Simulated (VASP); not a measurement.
Input of a VASP 6.6.1 run:

POSCAR

```
AlSi27C28                               
1.0
    1.5465940000      8.0363460000      0.0000000000
   -7.7329770000     -2.6787820000      0.0000000000
    0.0000000000      0.0000000000     10.1265810000
  Al              Si              C             
     1    27    28
Direct
     0.3335650464317366    0.6665892904477154    0.9378725969764971
     0.1899962189872134    0.2382638778580138    0.9393655016273155
     0.6218880817943303    0.5265849833355053    0.9392002848819127
     0.0487745200893157    0.8101547358972678    0.9393867623875025
     0.4734832197484077    0.0948891799200104    0.9392404980202306
     0.9051959609310453    0.3781500459597738    0.9392343208856292
     0.7618312005971989    0.9512581751926388    0.9393809722544895
     0.5235974905139820    0.9045404363438617    0.4373871303661871
     0.3811208469593670    0.4765608582016578    0.4373932465845816
     0.8107295189116669    0.7619907852127347    0.4380152659595375
     0.2382028150961916    0.0486822195253537    0.4379855037911199
     0.6667829222955762    0.3333919335109965    0.4383383189136074
     0.0956063676716636    0.6189855241244633    0.4374007419880646
     0.9514682535446022    0.1894394405788402    0.4379763211433802
     0.2860954817333877    0.8559429397664832    0.6873642022760861
     0.1443143561806736    0.4301019706979918    0.6874308014291496
     0.5701408451365828    0.7141829549006165    0.6874051391117466
     0.0001998526756980    0.0000627361874976    0.6891993264137589
     0.4288877203646989    0.2861159227868850    0.6891146364425718
     0.8575777017330687    0.5714183871328057    0.6891184796683808
     0.7141076532219097    0.1426894996383797    0.6891251742638902
     0.2853371164702392    0.8585267388494631    0.1869189131268442
     0.1415229151152745    0.4265137924829882    0.1869067090192780
     0.5735064020642185    0.7147234244798264    0.1869243810638650
     0.0000998416587928    0.9999186502485579    0.1875588731064688
     0.4288120354800904    0.2866265749187030    0.1874848249000768
     0.8581554949347403    0.5712656620783600    0.1874836389678475
     0.7134449313837693    0.1419151688490982    0.1874921241533009
     0.3335238638364600    0.6667621696153386    0.7411546099170383
     0.1907106417499473    0.2384445321429066    0.7503055833629559
     0.6196482317505244    0.5245100445295894    0.7502154893741633
     0.0480778067825558    0.8095626015617688    0.7503007425529525
     0.4757741482531686    0.0950808782357347    0.7502289505259728
     0.9051791314927752    0.3806467923778334    0.7502391487846185
     0.7618502832339032    0.9522253651766931    0.7503157719168502
     0.5234592701783610    0.9043645322868420    0.2497734031826114
     0.3811706288933298    0.4765829208793053    0.2497807019917720
     0.8113442635500062    0.7617291750739643    0.2510762479502689
     0.2383237335666379    0.0493896298822152    0.2510308623608729
     0.6668046343424744    0.3332947502964153    0.2501699959593998
     0.0957080074681279    0.6188340284230717    0.2497809994168887
     0.9506911569381448    0.1886916511761236    0.2510361342295336
     0.2854283662902943    0.8582695788547055    0.4993626650348739
     0.1418435169725095    0.4270842565716324    0.4994264748878393
     0.5730565198166824    0.7147354610813429    0.4994203078335517
     0.0001475051532141    0.0000574473181027    0.5015245008767054
     0.4290069711742083    0.2864963377295968    0.5011493454196273
     0.8576692708377649    0.5711691326887962    0.5011557772659281
     0.7137019285083401    0.1425321305646708    0.5011434789233442
     0.2832909298673234    0.8655810115461994    0.0034198837759023
     0.1345309060942212    0.4172982292821265    0.0034296116134167
     0.5827896602833980    0.7167650369851376    0.0034513757422852
     0.0001896187158209    0.9999068207462477    0.0002469145498152
     0.4304279192635804    0.2889341893319070    0.0003746978764525
     0.8589863742070596    0.5696319530850674    0.0003510318819459
     0.7111687690537142    0.1410606634301751    0.0003928930690342
```

Contents of INCAR.step1:

```
ALGO     = Normal         # electronic algorithm
EDIFF    = 1E-5           # SCF threshold, eV
ENCUT    = 400            # plane-wave cutoff, eV
GGA      = PE             # functional
ICORELEVEL= 1            
ISIF     = 2              # what is computed and relaxed
ISMEAR   = 0              # smearing method
LASPH    = True           # aspherical terms in the spheres
LREAL    = Auto         
LWAVE    = True           # write WAVECAR
NBANDS   = 146            # bands
NELECT   = 224.0        
NELM     = 80             # most SCF steps
PREC     = Normal         # precision mode
SIGMA    = 0.01           # smearing width, eV
```

INCAR.step2

```
ALGO     = Normal         # electronic algorithm
EDIFF    = 1E-7           # SCF threshold, eV
ENCUT    = 400            # plane-wave cutoff, eV
GGA      = PE             # functional
HFSCREEN = 0.2            # screening, 1/A
ICORELEVEL= 1            
ISIF     = 2              # what is computed and relaxed
ISMEAR   = 0              # smearing method
ISTART   = 1            
LASPH    = True           # aspherical terms in the spheres
LCHARG   = False          # write CHGCAR
LHFCALC  = True           # exact exchange
LREAL    = Auto         
LWAVE    = False          # write WAVECAR
NBANDS   = 146            # bands
NELECT   = 224.0        
NELM     = 80             # most SCF steps
PREC     = Normal         # precision mode
PRECFOCK = Fast         
SIGMA    = 0.01           # smearing width, eV
```

The input KPOINTS:

```
k-points
0
Gamma
  1 1 1
```

Potentials or basis: VASP PAW PBE potentials, release 64 (Al, Si, C).

The run is started by

```console
$ cat potpaw_PBE.64/Al/POTCAR potpaw_PBE.64/Si/POTCAR potpaw_PBE.64/C/POTCAR > POTCAR
$ cp INCAR.step1 INCAR
$ mpirun -np 8 vasp_gam > vasp.out
$ cp INCAR.step2 INCAR
$ mpirun -np 8 vasp_gam > vasp.out
```

**Question.** Predict the largest force.

**Answer.** 0.117 eV/Å.

**Question.** What does it give for the band gap on the k mesh?

**Answer.** 4.51 eV, direct.

Forces on the atoms (eV/Å):
```
Al   0.002 -0.004  0.067
Si  -0.029  0.030  0.063
Si   0.007 -0.043  0.103
Si   0.046  0.005  0.058
Si   0.029  0.034  0.098
Si  -0.055  0.011  0.098
Si  -0.028 -0.041  0.061
Si   0.014 -0.011  0.066
Si  -0.017  0.000  0.071
Si   0.006  0.003  0.044
Si  -0.009 -0.003  0.044
Si   0.002  0.001  0.029
Si   0.009  0.020  0.065
Si   0.004 -0.006  0.050
Si   0.006  0.007 -0.093
Si  -0.009 -0.001 -0.101
Si   0.009 -0.007 -0.098
Si  -0.001 -0.002 -0.115
Si  -0.015 -0.019 -0.104
Si   0.000  0.021 -0.103
Si   0.016  0.003 -0.105
Si  -0.013 -0.005 -0.115
Si   0.006 -0.010 -0.111
Si   0.006  0.014 -0.110
Si  -0.001  0.003 -0.064
Si  -0.003  0.002 -0.115
Si   0.003  0.001 -0.117
Si  -0.002 -0.002 -0.114
C    0.005  0.000 -0.083
C    0.008  0.000 -0.003
C    0.003 -0.010 -0.004
C   -0.005 -0.003 -0.003
C    0.011  0.003 -0.005
C   -0.001  0.004 -0.005
C    0.007  0.002 -0.005
C   -0.016  0.006  0.020
C    0.010  0.016  0.019
C   -0.026 -0.010  0.010
C    0.025 -0.014  0.016
C    0.002 -0.001  0.018
C    0.001 -0.017  0.018
C    0.000  0.026  0.017
C    0.004  0.021  0.022
C   -0.020  0.000  0.015
C    0.015 -0.012  0.012
C    0.001  0.001  0.041
C    0.007 -0.006  0.040
C   -0.008  0.006  0.041
C    0.014  0.007  0.040
C   -0.054  0.028  0.061
C   -0.006 -0.066  0.057
C    0.050  0.026  0.052
C   -0.001 -0.001  0.066
C   -0.015 -0.044  0.028
C   -0.036  0.033  0.033
C    0.043  0.005  0.027
```

Caveat: the cell is charged against a uniform background, so pressure and absolute levels hang on convention; the PAW data sets were made with another functional, which shifts forces and pressure a little.

Cost: the HSE06 single point behind this (56 atoms in its input) took 67 s (wall time) on 8 MPI ranks of Intel Xeon Platinum 8488C (Sapphire Rapids). The host was shared with other jobs, which can slow a run.
